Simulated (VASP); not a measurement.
# GePbO3 (Pm-3m) in VASP: a series of runs, part 2 of 2

VASP 6.6.1.

## 3. Single point, PBEsol

The input, INCAR:

```
PREC = Accurate ; ENCUT = 520
EDIFF = 1E-7 ; ISMEAR = -1
SIGMA = 0.1 ; LREAL = False
LASPH = True ; NELM = 60
ALGO = Normal ; ISIF = 2
LWAVE = False ; LCHARG = True
GGA = PS ; LELF = True
LVHAR = True ; NBANDS = 31
```

The input, KPOINTS:

```
Automatic mesh
0
Gamma
  6 6 6
```

The input, POSCAR:

```
GePbO3
1.0
    3.8884370000      0.0000000000      0.0000000000
    0.0000000000      3.8884370000      0.0000000000
    0.0000000000      0.0000000000      3.8884370000
Ge Pb O
1 1 3
Direct
    0.5000000000      0.5000000000      0.5000000000
    0.0000000000      0.0000000000      0.0000000000
    0.0000000000      0.5000000000      0.5000000000
    0.5000000000      0.5000000000      0.0000000000
    0.5000000000      0.0000000000      0.5000000000
```

Potentials or basis: VASP PAW PBE potentials, release 64 (Ge_d, Pb_d, O).

The run is started by

```bash
$ cat potpaw_PBE.64/Ge_d/POTCAR potpaw_PBE.64/Pb_d/POTCAR potpaw_PBE.64/O/POTCAR > POTCAR
$ mpirun -np 1 vasp_std > vasp.out
```

OUTCAR:

```text
PREC = Accurate
   ENCUT = 520
   EDIFF = 1E-7
   ISMEAR = -1
   LREAL = False
   LASPH = True
   NELM = 60
   ISIF = 2
   GGA = PS

 ion  position               nearest neighbor table
   1  0.500  0.500  0.500-   3 1.94   4 1.94   5 1.94   4 1.94   5 1.94   3 1.94   2 3.37   2 3.37
                             2 3.37   2 3.37   2 3.37   2 3.37   2 3.37   2 3.37
   2  0.000  0.000  0.000-   3 2.75   4 2.75   5 2.75   3 2.75   5 2.75   3 2.75   4 2.75   3 2.75
                             4 2.75   5 2.75   5 2.75   4 2.75   1 3.37   1 3.37   1 3.37   1 3.37
   3  0.000  0.500  0.500-   1 1.94   1 1.94   2 2.75   2 2.75   2 2.75   2 2.75
   4  0.500  0.500  0.000-   1 1.94   1 1.94   2 2.75   2 2.75   2 2.75   2 2.75
   5  0.500  0.000  0.500-   1 1.94   1 1.94   2 2.75   2 2.75   2 2.75   2 2.75

  LATTYP: Found a simple cubic cell.
 ALAT       =     3.8884370000

  Lattice vectors:

 A1 = (   3.8884370000,   0.0000000000,   0.0000000000)
 A2 = (   0.0000000000,   3.8884370000,   0.0000000000)
 A3 = (   0.0000000000,   0.0000000000,   3.8884370000)

Analysis of symmetry for initial positions (statically):
=====================================================================
 Subroutine PRICEL returns:
 Original cell was already a primitive cell.

 Routine SETGRP: Setting up the symmetry group for a
 simple cubic supercell.

 Subroutine GETGRP returns: Found 48 space group operations
 (whereof 48 operations were pure point group operations)
 out of a pool of 48 trial point group operations.

The static configuration has the point symmetry O_h .

Analysis of symmetry for dynamics (positions and initial velocities):
=====================================================================
 Subroutine PRICEL returns:
 Original cell was already a primitive cell.

 Routine SETGRP: Setting up the symmetry group for a
 simple cubic supercell.

 Subroutine GETGRP returns: Found 48 space group operations
 (whereof 48 operations were pure point group operations)
 out of a pool of 48 trial point group operations.

The dynamic configuration has the point symmetry O_h .

 Subroutine INISYM returns: Found 48 space group operations
 (whereof 48 operations are pure point group operations),
 and found     1 'primitive' translations

----------------------------------------------------------------------------------------

                                     Primitive cell

  volume of cell :      58.7929

  direct lattice vectors                    reciprocal lattice vectors
     3.888437000  0.000000000  0.000000000     0.257172741  0.000000000  0.000000000
     0.000000000  3.888437000  0.000000000     0.000000000  0.257172741  0.000000000
     0.000000000  0.000000000  3.888437000     0.000000000  0.000000000  0.257172741

  length of vectors
     3.888437000  3.888437000  3.888437000     0.257172741  0.257172741  0.257172741

  position of ions in fractional coordinates (direct lattice)
     0.500000000  0.500000000  0.500000000
     0.000000000  0.000000000  0.000000000
     0.000000000  0.500000000  0.500000000
     0.500000000  0.500000000  0.000000000
     0.500000000  0.000000000  0.500000000

[... 31 lines left out ...]

 Found     20 irreducible k-points:

 Following reciprocal coordinates:
            Coordinates               Weight
  0.000000  0.000000  0.000000      1.000000
  0.166667  0.000000  0.000000      6.000000
  0.333333  0.000000  0.000000      6.000000
  0.500000  0.000000  0.000000      3.000000
  0.166667  0.166667  0.000000     12.000000
  0.333333  0.166667  0.000000     24.000000
[... 12 lines left out ...]
  0.500000  0.500000  0.333333      6.000000
  0.500000  0.500000  0.500000      1.000000
   k-points           NKPTS =     20   k-points in BZ     NKDIM =     20   number of bands    NBANDS=     31
   number of dos      NEDOS =    301   number of ions     NIONS =      5
   total plane-waves  NPLWV =  27000
   dimension x,y,z NGX =    30 NGY =   30 NGZ =   30
   dimension x,y,z NGXF=    60 NGYF=   60 NGZF=   60
   ions per type =               1   1   3
   NGX,Y,Z   is equivalent  to a cutoff of  12.83, 12.83, 12.83 a.u.
   NGXF,Y,Z  is equivalent  to a cutoff of  25.65, 25.65, 25.65 a.u.
 SYSTEM =  unknown system
   PREC   = accura    normal or accurate (medium, high low for compatibility)
   ISTART =      0    job   : 0-new  1-cont  2-samecut
   ICHARG =      2    charge: 1-file 2-atom 10-const
   ISPIN  =      1    spin polarized calculation?
   LNONCOLLINEAR =      F non collinear calculations
   LSORBIT =      F    spin-orbit coupling
   LASPH  =      T    aspherical Exc in radial PAW
   ENCUT  =  520.0 eV  38.22 Ry    6.18 a.u.   7.23  7.23  7.23*2*pi/ulx,y,z
   NELM   =     60;   NELMIN=  2; NELMDL= -5     # of ELM steps
   EDIFF  = 0.1E-06   stopping-criterion for ELM
   LREAL  =      F    real-space projection
   EDIFFG = 0.1E-05   stopping-criterion for IOM
   NSW    =      0    number of steps for IOM
   IBRION =     -1    ionic relax: 0-MD 1-quasi-New 2-CG
   NFREE  =      0    steps in history (QN), initial steepest desc. (CG)
   ISIF   =      2    stress and relaxation
   ISYM   =      2    0-nonsym 1-usesym 2-fastsym
   POTIM  = 0.5000    time-step for ionic-motion
   TEBEG  =    0.0;   TEEND  =   0.0 temperature during run
   PSTRESS=    0.0 pullay stress
   NELECT =      46.0000    total number of electrons
   NUPDOWN=      -1.0000    fix difference up-down
   EMIN   =  10.00;   EMAX   =-10.00  energy-range for DOS
   EFERMI =   0.00;   METHOD = LEGACY
   ISMEAR =    -1;   SIGMA  =   0.10  broadening in eV -4-tet -1-fermi 0-gaus
   EFERMI_NEDOS =   21; number of points for ismear=-14 and -15
   IALGO  =     38    algorithm
   IMIX   =      4    mixing-type and parameters
     AMIX     =   0.40;   BMIX     =  1.00
     AMIX_MAG =   1.60;   BMIX_MAG =  1.00
  volume/ion in A,a.u.               =      11.76        79.35
  Fermi-wavevector in a.u.,A,eV,Ry     =   1.508525  2.850698 30.962047  2.275646
  Thomas-Fermi vector in A             =   2.618967
   LORBIT       =      0    0 simple, 1 ext, 2 COOP (PROOUT), +10 PAW based schemes
   GGA     = PS    functional components
   LHFCALC =     F    Hartree Fock is set to
   AEXX    =    0.0000 exact exchange contribution
   IVDW    =     0    specifies the selected vdW correction
   LEPSILON=     F    determine dielectric tensor
   LRPA    =     F    only Hartree local field effects (RPA)
 non-spin polarized calculation
  energy-cutoff  :      520.00
  volume of cell :       58.79
 maximum number of plane-waves:      1622
 NGX is ok and might be reduce to    30
   NGX = 15   NGY = 15   NGZ = 15

 number of electron      46.0000028 magnetization

 Free energy of the ion-electron system (eV)
  ---------------------------------------------------
  ext. energy  EPLUGINS =         0.00000000
  ---------------------------------------------------
  free energy    TOTEN  =       -31.56077602 eV

  energy without entropy =      -31.55553047  energy(sigma->0) =      -31.55815325

 E-fermi :   6.5390     XC(G=0): -12.1523

 val. band max:        6.3032274109   @ k =   0.5000   0.0000   0.0000
 cond. band min:       6.9864172336   @ k =   0.1667   0.0000   0.0000
 fundamental gap:      0.6831898226
 Fermi energy:         6.5390149186

 k-point     1 :       0.0000    0.0000    0.0000
  band No.  band energies     occupation
      1     -18.1468      2.00000
      2     -18.1468      2.00000
      3     -17.9127      2.00000
      4     -17.9127      2.00000
      5     -17.9127      2.00000
      6     -13.0767      2.00000
[... 669 lines left out ...]
     30      14.9447      0.00000
     31      22.6650      0.00000

------------------------ aborting loop because EDIFF is reached ----------------------------------------

  FORCE on cell =-STRESS in cart. coord.  units (eV):
  Direction    XX          YY          ZZ          XY          YZ          ZX
  --------------------------------------------------------------------------------------
  -------------------------------------------------------------------------------------
  Total       -2.1713044     -2.1713044     -2.1713044     -0.0000000     -0.0000000      0.0000000
  in kB      -59.1706152    -59.1706152    -59.1706152     -0.0000000     -0.0000000      0.0000000
  external PRESSURE =     -59.1706152 kB  Pullay stress =       0.0000000 kB

 VOLUME and BASIS-vectors are now :
 -----------------------------------------------------------------------------
  energy-cutoff  :      520.00
  volume of cell :       58.79
      direct lattice vectors                 reciprocal lattice vectors
     3.888437000  0.000000000  0.000000000     0.257172741  0.000000000  0.000000000
     0.000000000  3.888437000  0.000000000     0.000000000  0.257172741  0.000000000
     0.000000000  0.000000000  3.888437000     0.000000000  0.000000000  0.257172741

 POSITION                                       TOTAL-FORCE (eV/Angst)
 -----------------------------------------------------------------------------------
      1.94422      1.94422      1.94422         0.000000      0.000000      0.000000
      0.00000      0.00000      0.00000         0.000000      0.000000      0.000000
      0.00000      1.94422      1.94422         0.000000      0.000000      0.000000
      1.94422      1.94422      0.00000         0.000000      0.000000      0.000000
      1.94422      0.00000      1.94422         0.000000      0.000000      0.000000
 -----------------------------------------------------------------------------------
    total drift:                                0.000000      0.000000     -0.000000

  FREE ENERGIE OF THE ION-ELECTRON SYSTEM (eV)
  ---------------------------------------------------
  free  energy   TOTEN  =       -31.5607760248 eV

  energy  without entropy=      -31.5555304686  energy(sigma->0) =      -31.55815325
```

OSZICAR:

```text
N       E                     dE             d eps       ncg     rms          rms(c)
DAV:   1     0.518154000685E+03    0.51815E+03   -0.22475E+04  1540   0.313E+03
DAV:   2     0.472162491234E+02   -0.47094E+03   -0.44131E+03  1334   0.772E+02
DAV:   3    -0.314301201467E+02   -0.78646E+02   -0.76722E+02  1451   0.214E+02
DAV:   4    -0.355864144890E+02   -0.41563E+01   -0.41393E+01  1438   0.540E+01
DAV:   5    -0.357064313110E+02   -0.12002E+00   -0.12000E+00  1599   0.936E+00    0.119E+01
DAV:   6    -0.316484903127E+02    0.40579E+01   -0.13303E+01  1730   0.509E+01    0.411E+00
DAV:   7    -0.316148873395E+02    0.33603E-01   -0.10303E+00  1405   0.672E+00    0.234E+00
DAV:   8    -0.315680399317E+02    0.46847E-01   -0.19533E-01  1492   0.384E+00    0.595E-01
DAV:   9    -0.315604417707E+02    0.75982E-02   -0.32815E-02  1943   0.197E+00    0.129E-01
DAV:  10    -0.315607505738E+02   -0.30880E-03   -0.30439E-03  1573   0.466E-01    0.489E-02
DAV:  11    -0.315607770150E+02   -0.26441E-04   -0.10640E-04  1675   0.858E-02    0.178E-02
DAV:  12    -0.315607779577E+02   -0.94269E-06   -0.12425E-05  1812   0.385E-02    0.999E-03
DAV:  13    -0.315607764522E+02    0.15055E-05   -0.31525E-06  1926   0.186E-02    0.352E-03
DAV:  14    -0.315607760455E+02    0.40669E-06   -0.77054E-07  1590   0.841E-03    0.291E-04
DAV:  15    -0.315607760248E+02    0.20656E-07   -0.64069E-08   973   0.154E-03
   1 F= -.31560776E+02 E0= -.31558153E+02  d E =-.524556E-02
```

stdout:

```text
POSCAR found type information on POSCAR GePbO
 POSCAR found :  3 types and       5 ions
 scaLAPACK will be used
 -----------------------------------------------------------------------------
|                                                                             |
|                                                                             |
|     You enforced a specific xc type in the INCAR file but a different       |
|     I HOPE YOU KNOW WHAT YOU ARE DOING!                                     |
|                                                                             |
 -----------------------------------------------------------------------------

 LDA part: xc-table for (Slater+PW92), standard interpolation
 POSCAR, INCAR and KPOINTS ok, starting setup
 FFT: planning ... GRIDC
 FFT: planning ... GRID_SOFT
 FFT: planning ... GRID
 WAVECAR not read
 entering main loop
```

Run time: 35 s. Hardware: 1 thread of Intel Xeon Platinum 8259CL at 2.50GHz (Skylake/Cascade Lake), shared host; peak memory 0.19 GiB.

Results:

```yaml
Free_energy: -31.5608 eV
Pressure: -5.9 GPa
Band_gap_on_the_k_mesh: none (metal or under the smearing width)
```

Caveat: the PAW data sets were made with another functional, which shifts forces and pressure a little. Spin-orbit coupling is left out, which matters for the levels of Pb.
